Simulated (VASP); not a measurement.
Set up this calculation in VASP 6.6.1, as the native input.

| Item | Value |
| --- | --- |
| Task | single point |
| Functional | PBE |
| Potentials or basis | VASP PAW PBE potentials, release 64 (Nd, Si) |
| Cutoff | 520 eV |
| k mesh | 8 × 8 × 4 |
| Occupations | fermi-dirac, width 0.05 eV |
| Spin | collinear spin, ferromagnetic start |
| Starting moments | [3.0, 3.0, 0.0, 0.0, 0.0] μB |
| Further INCAR settings | ALGO = Normal; EDIFF = 1e-07; NBANDS = 32 |

The structure of Nd2Si3 lies in POSCAR:

```
Nd2Si3
1.0
    4.0599931832      0.0000000000      0.0000000000
   -2.0299965916      3.5160572358      0.0000000000
    0.0000000000      0.0000000000      8.2525930000
Nd Si
2 3
Direct
    0.0000000000      0.0000000000      0.7535280000
    0.0000000000      0.0000000000      0.2464720000
    0.6666666667      0.3333333333      0.5000000000
    0.6666666667      0.3333333333      0.0000000000
    0.3333333333      0.6666666667      0.5000000000
```

The cell comes from a database or a generator and needn't be the stable form of this composition.

These files were run (other wordings do the same):

INCAR

```
  ALGO = Normal
  EDIFF = 1E-7
  ENCUT = 520
  GGA = PE
  ISIF = 2
  ISMEAR = -1
  ISPIN = 2
  LASPH = T
  LCHARG = F
  LMAXMIX = 6
  LORBIT = 11
  LREAL = F
  LWAVE = F
  MAGMOM = 3 3 0 0 0
  NBANDS = 32
  NELM = 120
  PREC = Accurate
  SIGMA = 0.05
```

KPOINTS

```
k-points
0
Gamma
  8 8 4
```

Potentials or basis: VASP PAW PBE potentials, release 64 (Nd, Si).

Launch:

```console
$ cat potpaw_PBE.64/Nd/POTCAR potpaw_PBE.64/Si/POTCAR > POTCAR
$ mpirun -np 1 vasp_std > vasp.out
```

Results of the run:

The pressure is -0.7 GPa and the largest force is 0.141 eV/Å. The band gap on the k mesh is none (metal or under the smearing width), the net moment is 6.79 μB per cell and the site moments are Nd +3.01; Si -0.01, +0.01 μB. The valence electrons inside the program's atomic spheres are Nd 11.11; Si 1.67, 1.62, 1.68.

Caveat: the magnetic or orbital state may not be the lowest; spin-orbit coupling is left out, which moves the levels of the heavy elements; without U or exact exchange the f levels are misplaced, which can shift volumes.

It took 8.9 min on 1 thread of Intel(R) Xeon(R) Platinum 8259CL CPU @ 2.50GHz (Skylake/Cascade Lake) (shared host), peak memory 0.39 GiB.
